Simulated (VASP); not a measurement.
# Li3ClO (P4/mmm) in VASP: further runs, part 2 of 2

VASP 6.6.1. Earlier steps stand in the parts before.

### 4 Single point, PBEsol

The input, INCAR:

```
ALGO = Normal
EDIFF = 1E-6
ENCUT = 520
GGA = PS
ISIF = 2
ISMEAR = -1
LASPH = T
LCHARG = F
LREAL = F
LWAVE = F
NBANDS = 19
NELM = 80
PREC = Accurate
SIGMA = 0.05
```

The input, KPOINTS:

```
k-points
0
Gamma
  5 5 5
```

The input, POSCAR:

```
Li3ClO
1.0
    3.9343925800      0.0000000000      0.0000000000
    0.0000000000      3.9343925800      0.0000000000
    0.0000000000      0.0000000000      3.8567423578
Li Cl O
3 1 1
Direct
    0.0000000000      0.5000000000      0.5000000000
    0.5000000000      0.0000000000      0.5000000000
    0.5000000000      0.5000000000      0.0000000000
    0.0000000000      0.0000000000      0.0000000000
    0.5000000000      0.5000000000      0.5000000000
```

Potentials or basis: VASP PAW PBE potentials, release 64 (Li_sv, Cl, O).

The run is started by

```
> cat potpaw_PBE.64/Li_sv/POTCAR potpaw_PBE.64/Cl/POTCAR potpaw_PBE.64/O/POTCAR > POTCAR
> mpirun -np 1 vasp_std > vasp.out
```

OUTCAR:

```text
EDIFF = 1E-6
   ENCUT = 520
   GGA = PS
   ISIF = 2
   ISMEAR = -1
   LASPH = T
   LREAL = F
   NELM = 80
   PREC = Accurate

 ion  position               nearest neighbor table
   1  0.000  0.500  0.500-   5 1.97   5 1.97
   2  0.500  0.000  0.500-   5 1.97   5 1.97
   3  0.500  0.500  0.000-   5 1.93   5 1.93
   4  0.000  0.000  0.000-
   5  0.500  0.500  0.500-   3 1.93   3 1.93   1 1.97   2 1.97   2 1.97   1 1.97

  LATTYP: Found a simple tetragonal cell.
 ALAT       =     3.9343925800
 C/A-ratio  =     0.9802637331

  Lattice vectors:

 A1 = (   3.9343925800,   0.0000000000,   0.0000000000)
 A2 = (   0.0000000000,   3.9343925800,   0.0000000000)
 A3 = (   0.0000000000,   0.0000000000,   3.8567423578)

Analysis of symmetry for initial positions (statically):
=====================================================================
 Subroutine PRICEL returns:
 Original cell was already a primitive cell.

 Routine SETGRP: Setting up the symmetry group for a
 simple tetragonal supercell.

 Subroutine GETGRP returns: Found 16 space group operations
 (whereof 16 operations were pure point group operations)
 out of a pool of 16 trial point group operations.

The static configuration has the point symmetry D_4h.

Analysis of symmetry for dynamics (positions and initial velocities):
=====================================================================
 Subroutine PRICEL returns:
 Original cell was already a primitive cell.

 Routine SETGRP: Setting up the symmetry group for a
 simple tetragonal supercell.

 Subroutine GETGRP returns: Found 16 space group operations
 (whereof 16 operations were pure point group operations)
 out of a pool of 16 trial point group operations.

The dynamic configuration has the point symmetry D_4h.

 Subroutine INISYM returns: Found 16 space group operations
 (whereof 16 operations are pure point group operations),
 and found     1 'primitive' translations

----------------------------------------------------------------------------------------

                                     Primitive cell

  volume of cell :      59.7002

  direct lattice vectors                    reciprocal lattice vectors
     3.934392580  0.000000000  0.000000000     0.254168840  0.000000000  0.000000000
     0.000000000  3.934392580  0.000000000     0.000000000  0.254168840  0.000000000
     0.000000000  0.000000000  3.856742358     0.000000000  0.000000000  0.259286182

  length of vectors
     3.934392580  3.934392580  3.856742358     0.254168840  0.254168840  0.259286182

  position of ions in fractional coordinates (direct lattice)
     0.000000000  0.500000000  0.500000000
     0.500000000  0.000000000  0.500000000
     0.500000000  0.500000000  0.000000000
     0.000000000  0.000000000  0.000000000
     0.500000000  0.500000000  0.500000000

  ion indices of the primitive-cell ions
   primitive index   ion index
                 1           1
                 2           2
                 3           3
                 4           4
                 5           5

----------------------------------------------------------------------------------------

 KPOINTS: k-points

Automatic generation of k-mesh.
 Grid dimensions read from file:
 generate k-points for:    5    5    5

 Generating k-lattice:

  Cartesian coordinates                     Fractional coordinates (reciprocal lattice)
     0.050833768  0.000000000  0.000000000     0.200000000  0.000000000  0.000000000
     0.000000000  0.050833768  0.000000000     0.000000000  0.200000000  0.000000000
     0.000000000  0.000000000  0.051857236     0.000000000  0.000000000  0.200000000

  Length of vectors
     0.050833768  0.050833768  0.051857236

  Shift w.r.t. Gamma in fractional coordinates (k-lattice)
     0.000000000  0.000000000  0.000000000

 Subroutine IBZKPT returns following result:
 ===========================================

 Found     18 irreducible k-points:

 Following reciprocal coordinates:
            Coordinates               Weight
  0.000000  0.000000  0.000000      1.000000
  0.200000  0.000000  0.000000      4.000000
  0.400000  0.000000  0.000000      4.000000
  0.200000  0.200000  0.000000      4.000000
  0.400000  0.200000  0.000000      8.000000
  0.400000  0.400000  0.000000      4.000000
[... 10 lines left out ...]
  0.400000  0.200000  0.400000     16.000000
  0.400000  0.400000  0.400000      8.000000
   k-points           NKPTS =     18   k-points in BZ     NKDIM =     18   number of bands    NBANDS=     19
   number of dos      NEDOS =    301   number of ions     NIONS =      5
   total plane-waves  NPLWV =  27000
   dimension x,y,z NGX =    30 NGY =   30 NGZ =   30
   dimension x,y,z NGXF=    60 NGYF=   60 NGZF=   60
   ions per type =               3   1   1
   NGX,Y,Z   is equivalent  to a cutoff of  12.68, 12.68, 12.93 a.u.
   NGXF,Y,Z  is equivalent  to a cutoff of  25.35, 25.35, 25.86 a.u.
 SYSTEM =  unknown system
   PREC   = accura    normal or accurate (medium, high low for compatibility)
   ISTART =      0    job   : 0-new  1-cont  2-samecut
   ICHARG =      2    charge: 1-file 2-atom 10-const
   ISPIN  =      1    spin polarized calculation?
   LNONCOLLINEAR =      F non collinear calculations
   LSORBIT =      F    spin-orbit coupling
   LASPH  =      T    aspherical Exc in radial PAW
   ENCUT  =  520.0 eV  38.22 Ry    6.18 a.u.   7.32  7.32  7.17*2*pi/ulx,y,z
   NELM   =     80;   NELMIN=  2; NELMDL= -5     # of ELM steps
   EDIFF  = 0.1E-05   stopping-criterion for ELM
   LREAL  =      F    real-space projection
   EDIFFG = 0.1E-04   stopping-criterion for IOM
   NSW    =      0    number of steps for IOM
   IBRION =     -1    ionic relax: 0-MD 1-quasi-New 2-CG
   NFREE  =      0    steps in history (QN), initial steepest desc. (CG)
   ISIF   =      2    stress and relaxation
   ISYM   =      2    0-nonsym 1-usesym 2-fastsym
   POTIM  = 0.5000    time-step for ionic-motion
   TEBEG  =    0.0;   TEEND  =   0.0 temperature during run
   PSTRESS=    0.0 pullay stress
   NELECT =      22.0000    total number of electrons
   NUPDOWN=      -1.0000    fix difference up-down
   EMIN   =  10.00;   EMAX   =-10.00  energy-range for DOS
   EFERMI =   0.00;   METHOD = LEGACY
   ISMEAR =    -1;   SIGMA  =   0.05  broadening in eV -4-tet -1-fermi 0-gaus
   EFERMI_NEDOS =   21; number of points for ismear=-14 and -15
   IALGO  =     38    algorithm
   IMIX   =      4    mixing-type and parameters
     AMIX     =   0.40;   BMIX     =  1.00
     AMIX_MAG =   1.60;   BMIX_MAG =  1.00
  volume/ion in A,a.u.               =      11.94        80.58
  Fermi-wavevector in a.u.,A,eV,Ry     =   1.173700  2.217971 18.742996  1.377571
  Thomas-Fermi vector in A             =   2.310109
   LORBIT       =      0    0 simple, 1 ext, 2 COOP (PROOUT), +10 PAW based schemes
   GGA     = PS    functional components
   LHFCALC =     F    Hartree Fock is set to
   AEXX    =    0.0000 exact exchange contribution
   IVDW    =     0    specifies the selected vdW correction
   LEPSILON=     F    determine dielectric tensor
   LRPA    =     F    only Hartree local field effects (RPA)
 non-spin polarized calculation
  energy-cutoff  :      520.00
  volume of cell :       59.70
 maximum number of plane-waves:      1638
 NGX is ok and might be reduce to    30
   NGX = 15   NGY = 15   NGZ = 15

 number of electron      21.9999977 magnetization

 Free energy of the ion-electron system (eV)
  ---------------------------------------------------
  ext. energy  EPLUGINS =         0.00000000
  ---------------------------------------------------
  free energy    TOTEN  =       -22.29755847 eV

  energy without entropy =      -22.29755847  energy(sigma->0) =      -22.29755847

 E-fermi :   2.8198     XC(G=0):  -9.2676

 val. band max:        1.5810410718   @ k =   0.4000   0.4000   0.0000
 cond. band min:       6.2362190124   @ k =   0.0000   0.0000   0.0000
 fundamental gap:      4.6551779406
 Fermi energy:         2.8198156373

 k-point     1 :       0.0000    0.0000    0.0000
  band No.  band energies     occupation
      1     -41.2437      2.00000
      2     -41.1937      2.00000
      3     -41.0680      2.00000
      4     -13.4049      2.00000
      5     -12.5345      2.00000
      6      -1.3895      2.00000
[... 373 lines left out ...]
      6      -1.9648      2.00000
[... 11 lines left out ...]
     18      13.6379      0.00000
     19      16.4289      0.00000

------------------------ aborting loop because EDIFF is reached ----------------------------------------

  FORCE on cell =-STRESS in cart. coord.  units (eV):
  Direction    XX          YY          ZZ          XY          YZ          ZX
  --------------------------------------------------------------------------------------
  -------------------------------------------------------------------------------------
  Total       -1.1198268     -1.1198268     -0.6693519      0.0000000      0.0000000     -0.0000000
  in kB      -30.0528336    -30.0528336    -17.9634207      0.0000000      0.0000000     -0.0000000
  external PRESSURE =     -26.0230293 kB  Pullay stress =       0.0000000 kB

 VOLUME and BASIS-vectors are now :
 -----------------------------------------------------------------------------
  energy-cutoff  :      520.00
  volume of cell :       59.70
      direct lattice vectors                 reciprocal lattice vectors
     3.934392580  0.000000000  0.000000000     0.254168840  0.000000000  0.000000000
     0.000000000  3.934392580  0.000000000     0.000000000  0.254168840  0.000000000
     0.000000000  0.000000000  3.856742358     0.000000000  0.000000000  0.259286182

 POSITION                                       TOTAL-FORCE (eV/Angst)
 -----------------------------------------------------------------------------------
      0.00000      1.96720      1.92837         0.000000      0.000000      0.000000
      1.96720      0.00000      1.92837         0.000000      0.000000      0.000000
      1.96720      1.96720      0.00000         0.000000      0.000000      0.000000
      0.00000      0.00000      0.00000         0.000000      0.000000      0.000000
      1.96720      1.96720      1.92837         0.000000      0.000000      0.000000
 -----------------------------------------------------------------------------------
    total drift:                                0.000000      0.000000      0.000000

  FREE ENERGIE OF THE ION-ELECTRON SYSTEM (eV)
  ---------------------------------------------------
  free  energy   TOTEN  =       -22.2975584715 eV

  energy  without entropy=      -22.2975584715  energy(sigma->0) =      -22.29755847
```

OSZICAR:

```text
N       E                     dE             d eps       ncg     rms          rms(c)
DAV:   1     0.123247997995E+03    0.12325E+03   -0.10423E+04   684   0.119E+03
DAV:   2    -0.110088818088E+02   -0.13426E+03   -0.12786E+03   833   0.283E+02
DAV:   3    -0.256967810152E+02   -0.14688E+02   -0.14608E+02  1274   0.680E+01
DAV:   4    -0.260026046903E+02   -0.30582E+00   -0.30542E+00   935   0.125E+01
DAV:   5    -0.260130176118E+02   -0.10413E-01   -0.10412E-01  1041   0.172E+00    0.960E+00
DAV:   6    -0.224640634508E+02    0.35490E+01   -0.95940E+00   773   0.197E+01    0.393E+00
DAV:   7    -0.223961974738E+02    0.67866E-01   -0.99204E-01   827   0.477E+00    0.282E+00
DAV:   8    -0.223098470406E+02    0.86350E-01   -0.35408E-01   759   0.376E+00    0.804E-01
DAV:   9    -0.222965596795E+02    0.13287E-01   -0.92559E-02   918   0.149E+00    0.299E-01
DAV:  10    -0.222980620153E+02   -0.15023E-02   -0.11914E-02   899   0.602E-01    0.113E-01
DAV:  11    -0.222975370804E+02    0.52493E-03   -0.27498E-03   911   0.289E-01    0.134E-02
DAV:  12    -0.222975593123E+02   -0.22232E-04   -0.21505E-04   841   0.874E-02    0.163E-02
DAV:  13    -0.222975585212E+02    0.79111E-06   -0.12973E-05   854   0.199E-02    0.953E-03
DAV:  14    -0.222975584715E+02    0.49764E-07   -0.25636E-06   760   0.968E-03
   1 F= -.22297558E+02 E0= -.22297558E+02  d E =-.394959E-11
```

stdout:

```text
POSCAR found type information on POSCAR LiClO
 POSCAR found :  3 types and       5 ions
 scaLAPACK will be used
 -----------------------------------------------------------------------------
|                                                                             |
|                                                                             |
|     You enforced a specific xc type in the INCAR file but a different       |
|     I HOPE YOU KNOW WHAT YOU ARE DOING!                                     |
|                                                                             |
 -----------------------------------------------------------------------------

 LDA part: xc-table for (Slater+PW92), standard interpolation
 POSCAR, INCAR and KPOINTS ok, starting setup
 FFT: planning ... GRIDC
 FFT: planning ... GRID_SOFT
 FFT: planning ... GRID
 WAVECAR not read
 entering main loop
```

Wall time 16 s (1 thread of Intel Xeon Platinum 8375C at 2.90GHz (Ice Lake), shared host); peak memory 0.17 GiB.

What came out:

| Quantity | Value |
| --- | --- |
| Free energy | -22.2976 eV |
| Band gap on the k mesh | 4.66 eV (least direct gap 4.96 eV) |

Caveat: the cutoff is under 1.25 times the usual one of these potentials, so pressure, stress and relaxed cells hold a basis-set (Pulay) error; the PAW data sets were made with another functional, which shifts forces and pressure a little; an odd mesh through Γ misses points on the zone boundary, where band edges can lie.

### 5 Single point, PBEsol

The input, INCAR:

```
SYSTEM = Li3ClO
PREC = Accurate
ENCUT = 520
EDIFF = 1E-6
ISMEAR = -1
SIGMA = 0.05
LREAL = .False.
LASPH = .True.
NELM = 100
ALGO = Normal
ISIF = 2
LWAVE = .False.
LCHARG = .False.
GGA = PS
NBANDS = 19
```

The input, KPOINTS:

```
regular mesh
0
Gamma
  5 5 5
  0 0 0
```

POSCAR: that of step 4 with these lines changed.

```diff
@@ -2,5 +2,5 @@
 1.0
-    3.9343925800      0.0000000000      0.0000000000
-    0.0000000000      3.9343925800      0.0000000000
-    0.0000000000      0.0000000000      3.8567423578
+    3.9474203700      0.0000000000      0.0000000000
+    0.0000000000      3.9474203700      0.0000000000
+    0.0000000000      0.0000000000      3.8313273209
 Li Cl O
```

The run is started by

```
> cat potpaw_PBE.64/Li_sv/POTCAR potpaw_PBE.64/Cl/POTCAR potpaw_PBE.64/O/POTCAR > POTCAR
> mpirun -np 1 vasp_std > vasp.out
```

It took 16 s on 1 thread of Intel Xeon Platinum 8375C at 2.90GHz (Ice Lake), shared host; peak memory 0.16 GiB.

Results (log left out):

```yaml
Free_energy: -22.2938 eV
Band_gap_on_the_k_mesh: 4.65 eV (least direct gap 4.95 eV)
```

Levels at points of the mesh, in eV from the valence-band top:
```
           k point  band 7  band 8  band 9  band 10  band 11  band 12  band 13  band 14  band 15  band 16
(0.00, 0.00, 0.00)   -2.99   -2.82   -0.51    -0.45    -0.45     4.65     6.88     7.05    11.54    11.54
```

Caveat: the cutoff is under 1.25 times the usual one of these potentials, so pressure, stress and relaxed cells hold a basis-set (Pulay) error; the PAW data sets were made with another functional, which shifts forces and pressure a little; an odd mesh through Γ misses points on the zone boundary, where band edges can lie.

### 6 Overview

| cell | gap on the mesh (eV) |
| --- | --- |
| a = 3.895, b = 3.895, c = 3.935 Å, 5 atoms | 4.66 |
| a = 3.921, b = 3.921, c = 3.882 Å, 5 atoms | 4.66 |
| a = 3.934, b = 3.934, c = 3.857 Å, 5 atoms | 4.66 |
| a = 3.947, b = 3.947, c = 3.831 Å, 5 atoms | 4.65 |

Alike in all rows: task single point; level PBEsol; potentials or basis VASP PAW PBE potentials, release 64 (Li_sv, Cl, O); no spin polarisation; k mesh 5 × 5 × 5; cutoff (eV) 520; smearing fermi-dirac 0.05 eV.

Caveats: the cutoff is under 1.25 times the usual one of these potentials, so pressure, stress and relaxed cells hold a basis-set (Pulay) error; the PAW data sets were made with another functional, which shifts forces and pressure a little; an odd mesh through Γ misses points on the zone boundary, where band edges can lie.

Total energies depend on the potentials used, so only differences within one code and one set of settings carry meaning.
